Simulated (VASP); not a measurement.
# NaYCl4 (F-43m) in VASP: notebook

Runs on NaYCl4. Level: PBE. Tasks: relaxation of cell and atoms, single point.

Everything below comes from runs of VASP 6.6.1. Logs are shortened: lines on timing, memory, paths and dates and some standing lists are left out, and cuts for length are marked.

### 1 The cell of the first run

It takes space group F-43m (No. 216, cubic). Conventional cell: a = 8.436 Å, b = 8.436 Å, c = 8.436 Å, α = 90.00°, β = 90.00°, γ = 90.00°. Na (site symmetry -43m) has 12 Cl at 3.50 Å and 4 Y at 3.65 Å within 4.6 Å. Within 4.6 Å of Y (site symmetry -43m) lie 12 Cl at 3.50 Å and 4 Na at 3.65 Å. Cl (site symmetry 3m) has 6 Cl at 2.98 to 2.99 Å and 3 Na at 3.50 Å and 3 Y at 3.50 Å within 3.9 Å.

The cell was generated, and may not be a known phase.

### 2 Relaxation of cell and atoms, PBE

INCAR reads:

```
SYSTEM = NaYCl4
PREC = Accurate
ENCUT = 600
EDIFF = 1E-6
ISMEAR = 0
SIGMA = 0.1
LREAL = .False.
LASPH = .True.
NELM = 100
ALGO = Normal
ISIF = 3
LWAVE = .False.
LCHARG = .False.
GGA = PE
IBRION = 2
NSW = 100
EDIFFG = -0.01
```

KPOINTS reads:

```
Automatic mesh
0
Gamma
  8 8 8
  0 0 0
```

POSCAR reads:

```
NaYCl4
1.0
    0.0000000000      4.2178914699      4.2178914699
    4.2178914699      0.0000000000      4.2178914699
    4.2178914699      4.2178914699      0.0000000000
Na Y Cl
1 1 4
Direct
    0.0000000000      0.0000000000      0.0000000000
    0.7500000000      0.7500000000      0.7500000000
    0.8753348684      0.3748883772      0.3748883772
    0.3748883772      0.3748883772      0.3748883772
    0.3748883772      0.8753348684      0.3748883772
    0.3748883772      0.3748883772      0.8753348684
```

Potentials or basis: VASP PAW PBE potentials, release 64 (Na_pv, Y_sv, Cl).

Run with:

```sh
$ cat potpaw_PBE.64/Na_pv/POTCAR potpaw_PBE.64/Y_sv/POTCAR potpaw_PBE.64/Cl/POTCAR > POTCAR
$ mpirun -np 1 vasp_std > vasp.out
```

OUTCAR:

```text
SYSTEM = NaYCl4
   PREC = Accurate
   ENCUT = 600
   EDIFF = 1E-6
   ISMEAR = 0
   LREAL = .False.
   LASPH = .True.
   NELM = 100
   ISIF = 3
   GGA = PE
   IBRION = 2
   NSW = 100
   EDIFFG = -0.01

 ion  position               nearest neighbor table
   1  0.000  0.000  0.000-
   2  0.750  0.750  0.750-   3 3.50   5 3.50   6 3.50   4 3.50   4 3.50   4 3.50   3 3.50   6 3.50
                             5 3.50   3 3.50   5 3.50   6 3.50
   3  0.875  0.375  0.375-   2 3.50   2 3.50   2 3.50
   4  0.375  0.375  0.375-   2 3.50   2 3.50   2 3.50
   5  0.375  0.875  0.375-   2 3.50   2 3.50   2 3.50
   6  0.375  0.375  0.875-   2 3.50   2 3.50   2 3.50

  LATTYP: Found a face centered cubic cell.
 ALAT       =     8.4357829398

  Lattice vectors:

 A1 = (   0.0000000000,   4.2178914699,   4.2178914699)
 A2 = (   4.2178914699,   0.0000000000,   4.2178914699)
 A3 = (   4.2178914699,   4.2178914699,   0.0000000000)

Analysis of symmetry for initial positions (statically):
=====================================================================
 Subroutine PRICEL returns:
 Original cell was already a primitive cell.

 Routine SETGRP: Setting up the symmetry group for a
 face centered cubic supercell.

 Subroutine GETGRP returns: Found 24 space group operations
 (whereof 24 operations were pure point group operations)
 out of a pool of 48 trial point group operations.

The static configuration has the point symmetry T_d .

Analysis of symmetry for dynamics (positions and initial velocities):
=====================================================================
 Subroutine PRICEL returns:
 Original cell was already a primitive cell.

 Routine SETGRP: Setting up the symmetry group for a
 face centered cubic supercell.

 Subroutine GETGRP returns: Found 24 space group operations
 (whereof 24 operations were pure point group operations)
 out of a pool of 48 trial point group operations.

The dynamic configuration has the point symmetry T_d .

 Subroutine INISYM returns: Found 24 space group operations
 (whereof 24 operations are pure point group operations),
 and found     1 'primitive' translations

----------------------------------------------------------------------------------------

                                     Primitive cell

  volume of cell :     150.0777

  direct lattice vectors                    reciprocal lattice vectors
     0.000000000  4.217891470  4.217891470    -0.118542642  0.118542642  0.118542642
     4.217891470  0.000000000  4.217891470     0.118542642 -0.118542642  0.118542642
     4.217891470  4.217891470  0.000000000     0.118542642  0.118542642 -0.118542642

  length of vectors
     5.964999321  5.964999321  5.964999321     0.205321879  0.205321879  0.205321879

  position of ions in fractional coordinates (direct lattice)
     0.000000000  0.000000000  0.000000000
     0.750000000  0.750000000  0.750000000
     0.875334868  0.374888377  0.374888377
     0.374888377  0.374888377  0.374888377
     0.374888377  0.875334868  0.374888377
     0.374888377  0.374888377  0.875334868

  ion indices of the primitive-cell ions
   primitive index   ion index
                 1           1
                 2           2
                 3           3
                 4           4
                 5           5
                 6           6

----------------------------------------------------------------------------------------

 KPOINTS: Automatic mesh

Automatic generation of k-mesh.
 Grid dimensions read from file:
 generate k-points for:    8    8    8

 Generating k-lattice:

  Cartesian coordinates                     Fractional coordinates (reciprocal lattice)
    -0.014817830  0.014817830  0.014817830     0.125000000  0.000000000  0.000000000
     0.014817830 -0.014817830  0.014817830     0.000000000  0.125000000  0.000000000
     0.014817830  0.014817830 -0.014817830     0.000000000  0.000000000  0.125000000

  Length of vectors
     0.025665235  0.025665235  0.025665235

  Shift w.r.t. Gamma in fractional coordinates (k-lattice)
     0.000000000  0.000000000  0.000000000

 Subroutine IBZKPT returns following result:
 ===========================================

 Found     29 irreducible k-points:

 Following reciprocal coordinates:
            Coordinates               Weight
  0.000000  0.000000  0.000000      1.000000
  0.125000  0.000000  0.000000      8.000000
  0.250000  0.000000  0.000000      8.000000
  0.375000  0.000000  0.000000      8.000000
  0.500000  0.000000  0.000000      4.000000
  0.125000  0.125000  0.000000      6.000000
[... 16 lines left out ...]
  0.500000  0.250000  0.125000     48.000000
 -0.375000  0.250000  0.125000     24.000000
 [... further k-points ...]
   k-points           NKPTS =     29   k-points in BZ     NKDIM =     29   number of bands    NBANDS=     27
   number of dos      NEDOS =    301   number of ions     NIONS =      6
   total plane-waves  NPLWV = 110592
   dimension x,y,z NGX =    48 NGY =   48 NGZ =   48
   dimension x,y,z NGXF=    96 NGYF=   96 NGZF=   96
   ions per type =               1   1   4
   NGX,Y,Z   is equivalent  to a cutoff of  13.38, 13.38, 13.38 a.u.
   NGXF,Y,Z  is equivalent  to a cutoff of  26.76, 26.76, 26.76 a.u.
 SYSTEM =  NaYCl4
   PREC   = accura    normal or accurate (medium, high low for compatibility)
   ISTART =      0    job   : 0-new  1-cont  2-samecut
   ICHARG =      2    charge: 1-file 2-atom 10-const
   ISPIN  =      1    spin polarized calculation?
   LNONCOLLINEAR =      F non collinear calculations
   LSORBIT =      F    spin-orbit coupling
   LASPH  =      T    aspherical Exc in radial PAW
   ENCUT  =  600.0 eV  44.10 Ry    6.64 a.u.  11.91 11.91 11.91*2*pi/ulx,y,z
   NELM   =    100;   NELMIN=  2; NELMDL= -5     # of ELM steps
   EDIFF  = 0.1E-05   stopping-criterion for ELM
   LREAL  =      F    real-space projection
   EDIFFG = -.1E-01   stopping-criterion for IOM
   NSW    =    100    number of steps for IOM
   IBRION =      2    ionic relax: 0-MD 1-quasi-New 2-CG
   NFREE  =      1    steps in history (QN), initial steepest desc. (CG)
   ISIF   =      3    stress and relaxation
   ISYM   =      2    0-nonsym 1-usesym 2-fastsym
   POTIM  = 0.5000    time-step for ionic-motion
   TEBEG  =    0.0;   TEEND  =   0.0 temperature during run
   PSTRESS=    0.0 pullay stress
   NELECT =      46.0000    total number of electrons
   NUPDOWN=      -1.0000    fix difference up-down
   EMIN   =  10.00;   EMAX   =-10.00  energy-range for DOS
   EFERMI =   0.00;   METHOD = LEGACY
   ISMEAR =     0;   SIGMA  =   0.10  broadening in eV -4-tet -1-fermi 0-gaus
   EFERMI_NEDOS =   21; number of points for ismear=-14 and -15
   IALGO  =     38    algorithm
   IMIX   =      4    mixing-type and parameters
     AMIX     =   0.40;   BMIX     =  1.00
     AMIX_MAG =   1.60;   BMIX_MAG =  1.00
  volume/ion in A,a.u.               =      25.01       168.80
  Fermi-wavevector in a.u.,A,eV,Ry     =   1.103796  2.085871 16.576862  1.218365
  Thomas-Fermi vector in A             =   2.240259
   LORBIT       =      0    0 simple, 1 ext, 2 COOP (PROOUT), +10 PAW based schemes
   GGA     = PE    functional components
   LHFCALC =     F    Hartree Fock is set to
   AEXX    =    0.0000 exact exchange contribution
   IVDW    =     0    specifies the selected vdW correction
   LEPSILON=     F    determine dielectric tensor
   LRPA    =     F    only Hartree local field effects (RPA)
 conjugate gradient relaxation of ions
 non-spin polarized calculation
 Gauss-broadening in eV      SIGMA  =   0.10
  energy-cutoff  :      600.00
  volume of cell :      150.08
 maximum number of plane-waves:      5044
   NGX = 23   NGY = 23   NGZ = 23

 number of electron      46.0000008 magnetization

 Free energy of the ion-electron system (eV)
  ---------------------------------------------------
  ext. energy  EPLUGINS =         0.00000000
  ---------------------------------------------------
  free energy    TOTEN  =       -17.97085829 eV

  energy without entropy =      -17.94851833  energy(sigma->0) =      -17.95968831

 E-fermi :   3.1010     XC(G=0):  -8.7333

 val. band max:        3.0935115532   @ k =  -0.1250   0.1250   0.0000
 cond. band min:       3.1137628449   @ k =   0.5000   0.1250   0.0000
 fundamental gap:      0.0202512917
 Fermi energy:         3.1010158638

 k-point     1 :       0.0000    0.0000    0.0000
  band No.  band energies     occupation
      1     -42.8421      2.00000
      2     -22.6539      2.00000
      3     -22.6539      2.00000
      4     -22.6539      2.00000
      5     -22.4173      2.00000
      6     -22.4173      2.00000
[... 19 lines left out ...]
     26       3.7163      0.00000
     27       3.7163      0.00000

 k-point     2 :       0.1250    0.0000    0.0000
  band No.  band energies     occupation
      1     -42.8421      2.00000
      2     -22.6541      2.00000
      3     -22.6540      2.00000
      4     -22.6540      2.00000
      5     -22.4173      2.00000
      6     -22.4172      2.00000
[... 19 lines left out ...]
     26       3.7247      0.00000
     27       3.7247      0.00000

 k-point     3 :       0.2500    0.0000    0.0000
  band No.  band energies     occupation
      1     -42.8421      2.00000
      2     -22.6546      2.00000
      3     -22.6543      2.00000
      4     -22.6543      2.00000
      5     -22.4175      2.00000
      6     -22.4170      2.00000
[... 19 lines left out ...]
     26       3.7607      0.00000
     27       3.7607      0.00000

 k-point     4 :       0.3750    0.0000    0.0000
  band No.  band energies     occupation
      1     -42.8421      2.00000
      2     -22.6551      2.00000
      3     -22.6545      2.00000
      4     -22.6545      2.00000
      5     -22.4177      2.00000
      6     -22.4168      2.00000
[... 19 lines left out ...]
     26       3.8470      0.00000
     27       4.0304      0.00000
[... 516 lines left out ...]
      4     -22.6540      2.00000
      5     -22.4180      2.00000
      6     -22.4168      2.00000
[... 19 lines left out ...]
     26       3.7386      0.00000
     27       3.7881      0.00000

 k-point    23 :       0.5000    0.2500    0.1250
  band No.  band energies     occupation
      1     -42.8421      2.00000
      2     -22.6559      2.00000
      3     -22.6549      2.00000
      4     -22.6539      2.00000
      5     -22.4182      2.00000
      6     -22.4166      2.00000
[... 19 lines left out ...]
     26       3.8344      0.00000
     27       4.0173      0.00000

 k-point    24 :      -0.3750    0.2500    0.1250
  band No.  band energies     occupation
      1     -42.8421      2.00000
      2     -22.6562      2.00000
      3     -22.6550      2.00000
      4     -22.6539      2.00000
      5     -22.4183      2.00000
      6     -22.4165      2.00000
[... 19 lines left out ...]
     26       3.8492      0.00000
     27       4.0105      0.00000

 [... further k-points ...]
[... 5 lines left out ...]
  --------------------------------------------------------------------------------------
  -------------------------------------------------------------------------------------
  Total       -0.0155841     -0.0155841     -0.0155841     -0.0000000     -0.0000000      0.0000000
  in kB       -0.1663709     -0.1663709     -0.1663709     -0.0000000     -0.0000000      0.0000000
  external PRESSURE =      -0.1663709 kB  Pullay stress =       0.0000000 kB

 VOLUME and BASIS-vectors are now :
 -----------------------------------------------------------------------------
  energy-cutoff  :      600.00
  volume of cell :      150.08
      direct lattice vectors                 reciprocal lattice vectors
     0.000000000  4.217891470  4.217891470    -0.118542642  0.118542642  0.118542642
     4.217891470  0.000000000  4.217891470     0.118542642 -0.118542642  0.118542642
     4.217891470  4.217891470  0.000000000     0.118542642  0.118542642 -0.118542642

 POSITION                                       TOTAL-FORCE (eV/Angst)
 -----------------------------------------------------------------------------------
      0.00000      0.00000      0.00000         0.000000      0.000000      0.000000
      6.32684      6.32684      6.32684         0.000000      0.000000      0.000000
      3.16248      5.27331      5.27331         0.000266     -0.000266     -0.000266
      3.16248      3.16248      3.16248         0.000266      0.000266      0.000266
      5.27331      3.16248      5.27331        -0.000266      0.000266     -0.000266
      5.27331      5.27331      3.16248        -0.000266     -0.000266      0.000266
 -----------------------------------------------------------------------------------
    total drift:                               -0.000000     -0.000000      0.000000

  FREE ENERGIE OF THE ION-ELECTRON SYSTEM (eV)
  ---------------------------------------------------
  free  energy   TOTEN  =       -17.9708582942 eV

  energy  without entropy=      -17.9485183337  energy(sigma->0) =      -17.95968831

 reached required accuracy - stopping structural energy minimisation
```

It took 5.6 min on 1 thread of Intel Xeon Platinum 8275CL at 3.00GHz (Skylake/Cascade Lake), shared host; peak memory 0.43 GiB.

Results:

```yaml
Free_energy: -17.9709 eV
Pressure_after_relaxing: 0.0 GPa
Band_gap_on_the_k_mesh: zero (bands 23 and 24 overlap by 0.11 eV)
```

Final structure:
```
CELL_PARAMETERS angstrom
0.00000 4.21789 4.21789
4.21789 0.00000 4.21789
4.21789 4.21789 0.00000
ATOMIC_POSITIONS crystal
Na 0.00000 0.00000 0.00000
Y 0.75000 0.75000 0.75000
Cl 0.87533 0.37489 0.37489
Cl 0.37489 0.37489 0.37489
Cl 0.37489 0.87533 0.37489
Cl 0.37489 0.37489 0.87533
```

Caveat: semilocal functionals underestimate gaps, and a narrow one can read as zero.

### 3 Single point, PBE

This run uses another cell than the first one, of 27.98 Å³/atom.

INCAR reads:

```
ALGO = Normal ; EDIFF = 1E-6
ENCUT = 520 ; GGA = PE
ISIF = 2 ; ISMEAR = 0
LASPH = True ; LCHARG = True
LELF = True ; LREAL = False
LVHAR = True ; LWAVE = False
NBANDS = 32 ; NELM = 100
PREC = Accurate ; SIGMA = 0.1
```

KPOINTS reads:

```
k-points
0
Gamma
  4 4 4
```

POSCAR reads:

```
NaYCl4
1.0
    0.0000000000      4.3786804600      4.3786804600
    4.3786804600      0.0000000000      4.3786804600
    4.3786804600      4.3786804600      0.0000000000
Na Y Cl
1 1 4
Direct
    0.0000000000      0.0000000000      0.0000000000
    0.7500000000      0.7500000000      0.7500000000
    0.8746970000      0.3751010000      0.3751010000
    0.3751010000      0.3751010000      0.3751010000
    0.3751010000      0.8746970000      0.3751010000
    0.3751010000      0.3751010000      0.8746970000
```

Potentials or basis: VASP PAW PBE potentials, release 64 (Na_pv, Y_sv, Cl).

Run with:

```sh
$ cat potpaw_PBE.64/Na_pv/POTCAR potpaw_PBE.64/Y_sv/POTCAR potpaw_PBE.64/Cl/POTCAR > POTCAR
$ mpirun -np 1 vasp_std > vasp.out
```

Run time: 1.8 min. Hardware: 1 thread of Intel Xeon Platinum 8275CL at 3.00GHz (Skylake/Cascade Lake), shared host; peak memory 0.33 GiB.

It converged, with:

```yaml
Free_energy: -17.7827 eV
Pressure: -3.0 GPa
Largest_force: 0.009 eV/Å
Band_gap_on_the_k_mesh: zero (bands 23 and 24 overlap by 0.04 eV)
```

Forces on the atoms (eV/Å):
```
Na   0.000  0.000  0.000
Y    0.000  0.000  0.000
Cl  -0.005  0.005  0.005
Cl  -0.005 -0.005 -0.005
Cl   0.005 -0.005  0.005
Cl   0.005  0.005 -0.005
```

Levels at points of the mesh, in eV from the Fermi level:
| k point | band 19 | band 20 | band 21 | band 22 | band 23 | band 24 | band 25 | band 26 | band 27 | band 28 |
| --- | --- | --- | --- | --- | --- | --- | --- | --- | --- | --- |
| (0.00, 0.00, 0.00) | -1.02 | -1.02 | -0.74 | 0.01 | 0.01 | 0.01 | 0.47 | 0.47 | 0.47 | 1.03 |
| (0.50, 0.00, 0.00) | -2.34 | -1.88 | -1.01 | -0.15 | -0.15 | -0.02 | 0.64 | 0.64 | 0.82 | 0.82 |
| (0.50, 0.50, 0.00) | -2.27 | -2.16 | -2.16 | -0.25 | -0.25 | 0.33 | 0.40 | 0.40 | 0.44 | 1.01 |

Caveat: semilocal functionals underestimate gaps, and a narrow one can read as zero.

The gap in the log of VASP goes by the Fermi energy; the results here count the filled bands.